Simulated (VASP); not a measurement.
# ZrSe2: band edges, masses and strain

The runs below take ZrSe2 at its given cell and follow the band edges through several levels. The start is a cell from a database of measured crystal structures.

Calculated with VASP 6.6.1; PBE; plane waves and PAW (Zr_sv, Se), in the first sound run; inputs show where later runs differ.

The experiments to compare with:

“Stress-Tuned Optical Transitions in Layered 1T-MX2 (M= Hf, Zr, Sn; X= S, Se) Crystals” (2022, arxiv:2210.12074) quotes from earlier work for ZrSe2, 1T octahedral layered (bulk crystal): band gap (fundamental indirect gap, quoted from earlier experiment) 1.2 eV [Literature value; other experiments cited in the same table give 1.10 and 1.18 eV.].

The database entry behind the starting cell differs from later determinations by our own check (c about 0.8 % long), so it need not match the best structure at ambient conditions.

## Step 1: The structure

Symmetry: P-3m1, No. 164, trigonal system. The conventional cell has a = 3.798 Å, b = 3.798 Å, c = 6.192 Å, α = 90.00°, β = 90.00°, γ = 120.00°. Nearest to Zr lie 6 Se at 2.68 Å. Nearest to Se lie 3 Zr at 2.68 Å. Farther neighbours and most contacts between anions are not listed.

## Step 2: Relaxation of the atoms

The cell is kept as given; the atoms are relaxed first, so that no residual force shifts the band edges.

INCAR

```
SYSTEM = ZrSe2
PREC = Accurate
ENCUT = 400
EDIFF = 1E-06
NELM = 100
ISMEAR = 0
SIGMA = 0.02
LREAL = .FALSE.
ALGO = Normal
GGA = PE
NBANDS = 18
LASPH = .TRUE.
LORBIT = 11
LWAVE = .FALSE.
LCHARG = .FALSE.
KPAR = 4
IBRION = 2
NSW = 40
ISIF = 2
EDIFFG = -0.005
```

POSCAR

```
ZrSe2
1.0
    3.7980000000      0.0000000000      0.0000000000
   -1.8990000000      3.2891640000      0.0000000000
    0.0000000000      0.0000000000      6.1920000000
Zr Se
1 2
Direct
    0.0000000000      0.0000000000      0.0000000000
    0.3333330000      0.6666670000      0.2500000000
    0.6666670000      0.3333330000      0.7500000000
```

KPOINTS

```
Automatic mesh
0
Gamma
8 8 6
0 0 0
```

PAW data sets: Zr_sv and Se (PBE family, release 64).

Launch:

```bash
mpirun -np 4 vasp_std
```

What it wrote:

```text
[banner, memory and clock lines left out]
running    4 mpi-ranks, on    1 nodes
 distrk:  each k-point on    1 cores,    4 groups
 distr:  one band on    1 cores,    1 groups

 POSCAR found type information on POSCAR ZrSe
 POSCAR found :  2 types and       3 ions
 LDA part: xc-table for (Slater+PW92), standard interpolation
 POSCAR, INCAR and KPOINTS ok, starting setup
 FFT: planning ... GRIDC
 FFT: planning ... GRID_SOFT
 FFT: planning ... GRID
 WAVECAR not read
 entering main loop
       N       E                     dE             d eps       ncg     rms          rms(c)
DAV:   1     0.143263495841E+03    0.14326E+03   -0.10170E+04  1800   0.991E+02
DAV:   2    -0.130091941095E+02   -0.15627E+03   -0.15311E+03  2354   0.252E+02
DAV:   3    -0.210036497809E+02   -0.79945E+01   -0.79638E+01  2942   0.524E+01
DAV:   4    -0.211789441971E+02   -0.17529E+00   -0.17513E+00  2546   0.675E+00
DAV:   5    -0.211832339812E+02   -0.42898E-02   -0.42888E-02  2712   0.799E-01    0.132E+01
DAV:   6    -0.196167813226E+02    0.15665E+01   -0.54761E+00  2018   0.128E+01    0.529E+00
DAV:   7    -0.195639032472E+02    0.52878E-01   -0.42088E-01  2392   0.361E+00    0.262E+00
DAV:   8    -0.195631383572E+02    0.76489E-03   -0.86016E-02  2294   0.173E+00    0.461E-01
DAV:   9    -0.195641329924E+02   -0.99464E-03   -0.96862E-03  2110   0.669E-01    0.241E-01
DAV:  10    -0.195644201824E+02   -0.28719E-03   -0.89524E-04  2590   0.224E-01    0.814E-02
DAV:  11    -0.195644112255E+02    0.89570E-05   -0.32755E-05  2306   0.349E-02    0.258E-02
DAV:  12    -0.195644232478E+02   -0.12022E-04   -0.28738E-05  2004   0.318E-02    0.912E-03
DAV:  13    -0.195644243415E+02   -0.10938E-05   -0.10406E-06  1802   0.558E-03    0.331E-03
DAV:  14    -0.195644246190E+02   -0.27750E-06   -0.86905E-07  1570   0.511E-03
   1 F= -.19564425E+02 E0= -.19564425E+02  d E =-.195644E+02
 curvature:   0.00 expect dE= 0.000E+00 dE for cont linesearch  0.000E+00
 trial: gam= 0.00000 g(F)=  0.880E-02 g(S)=  0.000E+00 ort = 0.000E+00 (trialstep = 0.100E+01)
 search vector abs. value=  0.880E-02
 bond charge predicted
       N       E                     dE             d eps       ncg     rms          rms(c)
DAV:   1    -0.195700550142E+02   -0.56307E-02   -0.37030E-01  1812   0.266E+00    0.292E-01
DAV:   2    -0.195710344638E+02   -0.97945E-03   -0.13230E-02  2110   0.540E-01    0.135E-01
DAV:   3    -0.195710177454E+02    0.16718E-04   -0.14942E-04  2658   0.724E-02    0.806E-02
DAV:   4    -0.195710114652E+02    0.62802E-05   -0.60425E-05  2066   0.425E-02    0.851E-03
DAV:   5    -0.195710099777E+02    0.14875E-05   -0.10731E-05  1968   0.188E-02    0.647E-03
DAV:   6    -0.195710096069E+02    0.37084E-06   -0.90267E-07  1160   0.519E-03
   2 F= -.19571010E+02 E0= -.19571010E+02  d E =-.658499E-02
 trial-energy change:   -0.006585  1 .order   -0.006594   -0.008796   -0.004392
 step:   1.9973(harm=  1.9973)  dis= 0.02909  next Energy=   -19.573209 (dE=-0.878E-02)
 bond charge predicted
       N       E                     dE             d eps       ncg     rms          rms(c)
DAV:   1    -0.195722683221E+02   -0.12583E-02   -0.36745E-01  1810   0.265E+00    0.288E-01
DAV:   2    -0.195732483617E+02   -0.98004E-03   -0.13212E-02  2108   0.538E-01    0.131E-01
DAV:   3    -0.195732323227E+02    0.16039E-04   -0.14745E-04  2658   0.720E-02    0.787E-02
DAV:   4    -0.195732260429E+02    0.62798E-05   -0.59886E-05  2094   0.422E-02    0.840E-03
DAV:   5    -0.195732245592E+02    0.14837E-05   -0.11586E-05  1968   0.194E-02    0.690E-03
DAV:   6    -0.195732242140E+02    0.34514E-06   -0.67933E-07  1164   0.454E-03
   3 F= -.19573224E+02 E0= -.19573224E+02  d E =-.879960E-02
 curvature:  -1.00 expect dE=-0.433E-06 dE for cont linesearch -0.433E-06
 trial: gam=-0.00697 g(F)=  0.434E-06 g(S)=  0.000E+00 ort = 0.618E-04 (trialstep = 0.120E+01)
 search vector abs. value=  0.121E-09
 reached required accuracy - stopping structural energy minimisation
```

Run time: 16 s. Hardware: 4 MPI ranks of Intel Xeon 6975P-C (Granite Rapids), shared host; peak memory 0.78 GiB.

Lines that name or quote the potential files are left out of all logs, and their timing lines are given in words.

Parts of OUTCAR (step 2):

```text
ion  position               nearest neighbor table
   1  0.000  0.000  0.000-   2 2.68   3 2.68   2 2.68   3 2.68   3 2.68   2 2.68
   2  0.333  0.667  0.250-   1 2.68   1 2.68   1 2.68
   3  0.667  0.333  0.750-   1 2.68   1 2.68   1 2.68

  LATTYP: Found a hexagonal cell.
 ALAT       =     3.7980000000
 C/A-ratio  =     1.6303317536

 Subroutine GETGRP returns: Found 12 space group operations
 (whereof 12 operations were pure point group operations)

The static configuration has the point symmetry D_3d.

 Found     50 irreducible k-points:

   k-points           NKPTS =     50   k-points in BZ     NKDIM =     50   number of bands    NBANDS=     18

   dimension x,y,z NGX =    28 NGY =   28 NGZ =   40
   dimension x,y,z NGXF=    56 NGYF=   56 NGZF=   80

   ENCUT  =  400.0 eV  29.40 Ry    5.42 a.u.   6.19  6.19 10.10*2*pi/ulx,y,z

   NELECT =      24.0000    total number of electrons

 k-points in reciprocal lattice and weights: Automatic mesh
   0.00000000  0.00000000  0.00000000       0.003
   0.12500000 -0.00000000  0.00000000       0.016
   0.25000000 -0.00000000  0.00000000       0.016
   0.37500000 -0.00000000  0.00000000       0.016
   0.50000000 -0.00000000  0.00000000       0.008
   0.12500000  0.12500000  0.00000000       0.016
   0.25000000  0.12500000  0.00000000       0.031
   0.37500000  0.12500000  0.00000000       0.031
   0.25000000  0.25000000  0.00000000       0.016
[...]
0.25000000  0.25000000  0.50000000       0.016
   0.37500000  0.25000000  0.50000000       0.016

 average (electrostatic) potential at core
       1 -80.2338       2 -53.3711       3 -53.3711

 E-fermi :   4.4238

 k-point     1 :       0.0000    0.0000    0.0000
  band No.  band energies     occupation
    ...
      8       1.6342      2.00000
      9       1.6342      2.00000
     10       4.2291      2.00000
     11       4.2291      2.00000
     12       4.2818      2.00000
     13       5.3220      0.00000
     14       5.3220      0.00000
     15       5.7541      0.00000
     16       8.4503      0.00000
     17       8.4503      0.00000
    ...

 k-point     2 :       0.1250   -0.0000    0.0000
  band No.  band energies     occupation
    ...
      8       1.4288      2.00000
      9       1.7094      2.00000
     10       3.1151      2.00000
     11       3.7446      2.00000
     12       4.2062      2.00000
     13       5.3573      0.00000
     14       5.8152      0.00000
     15       6.0151      0.00000
     16       8.0967      0.00000
     17       8.4315      0.00000
    ...

 k-point     3 :       0.2500   -0.0000    0.0000
  band No.  band energies     occupation
    ...
      8       1.1189      2.00000
      9       1.5674      2.00000
     10       1.8441      2.00000
     11       3.1802      2.00000
     12       3.5788      2.00000
     13       5.0935      0.00000
     14       6.3524      0.00000
     15       6.5029      0.00000
     16       8.4552      0.00000
     17       8.6324      0.00000
    ...

  Total        0.1608184      0.1608184      0.6737764     -0.0000000      0.0000000      0.0000000
  in kB        3.3310026      3.3310017     13.9558075     -0.0000000      0.0000000      0.0000000
  external PRESSURE =       6.8726039 kB  Pullay stress =       0.0000000 kB

  energy-cutoff  :      400.00
  volume of cell :       77.35
      direct lattice vectors                 reciprocal lattice vectors
     3.798000000  0.000000000  0.000000000     0.263296472  0.152014311  0.000000000
    -1.899000000  3.289164000  0.000000000     0.000000000  0.304028622  0.000000000
     0.000000000  0.000000000  6.192000000     0.000000000  0.000000000  0.161498708

 POSITION                                       TOTAL-FORCE (eV/Angst)
 -----------------------------------------------------------------------------------
      0.00000      0.00000      0.00000        -0.000000      0.000000     -0.000000
     -0.00000      2.19278      1.57709        -0.000000      0.000000      0.002121
      1.89900      1.09639      4.61491         0.000000      0.000000     -0.002121
 -----------------------------------------------------------------------------------
    total drift:                                0.000000      0.000000      0.000000

  FREE ENERGIE OF THE ION-ELECTRON SYSTEM (eV)
  ---------------------------------------------------
  free  energy   TOTEN  =       -19.5732242140 eV

  energy  without entropy=      -19.5732242140  energy(sigma->0) =      -19.57322421

 reached required accuracy - stopping structural energy minimisation

 total charge
# of ion       s       p       d       tot
------------------------------------------
    1        2.167   6.006   1.450   9.623
    2        1.463   2.396   0.027   3.886
    3        1.463   2.396   0.027   3.886
--------------------------------------------------
tot          5.092  10.799   1.505  17.396

[... 3 further parts left out ...]
```

CONTCAR:

```
ZrSe2
   1.00000000000000
     3.7980000000000000    0.0000000000000000    0.0000000000000000
    -1.8990000000000000    3.2891640000000000    0.0000000000000000
     0.0000000000000000    0.0000000000000000    6.1920000000000002
  Zr              Se
     1     2
Direct
     0.0000000000000000    0.0000000000000000    0.0000000000000000
     0.3333330000000032    0.6666669999999968    0.2546983658867179
     0.6666669999999968    0.3333330000000032    0.7453016341132821
```

The gap is read on the k-mesh alone, so it is an upper bound where the band edges lie off the mesh. The run keeps the 12 symmetry operations of its start, so it cannot find a distortion of lower symmetry.

The steps of the relaxation:

```tsv
step	energy less that of the first step (eV)	largest force (eV/Å)
1	0.0000	0.3019
2	-0.0066	0.1508
3	-0.0088	0.0021
```

The atoms that moved most (Å):

```tsv
atom	dx	dy	dz	length
Se2	0.000	0.000	0.029	0.029
Se3	0.000	0.000	-0.029	0.029
```

The relaxed structure:

```xyz
3
Lattice="3.7980 0.0000 0.0000 -1.8990 3.2892 0.0000 0.0000 0.0000 6.1920" Properties=species:S:1:pos:R:3 pbc="T T T"
Zr    0.0000    0.0000    0.0000
Se    0.0000    2.1928    1.5771
Se    1.8990    1.0964    4.6149
```

This step gave:

```
SCF cycles                     : 26
electrons                      : 24
bands                          : 18
irreducible k-points           : 50
symmetry operations            : 12
free energy (TOTEN)            : -19.57 eV
Fermi energy                   : 4.424 eV
pressure                       : 0.6873 GPa
metallic                       : no
valence top at k               : 0, 0, 0
conduction bottom at k         : 0.5, 0, 0.5
least direct gap at k          : 0, 0, 0
gap on the k-mesh              : 0.2962 eV
least direct gap on the k-mesh : 1.040 eV
```

The relaxation ends 2.9 meV an atom lower, with a largest force of 0.0021 eV/Å.

(Part 1 of 11 ends here.)

[Lines on the potential files, build, host, timing and source positions are cut from VASP's logs without a mark.]

[Logs are printed without paths, hosts, clocks, repeated set-up lines and the standing remarks that a program may print on its own settings, such as how far it seeks lower states.]

[Hosts, paths, dates, database ids (printed as entryN), source tags and the programs' standing remarks are cut or masked in the printed files.]

[In band tables of VASP the shares of atoms and orbitals are scaled to a sum of 1 inside the atoms' spheres.]
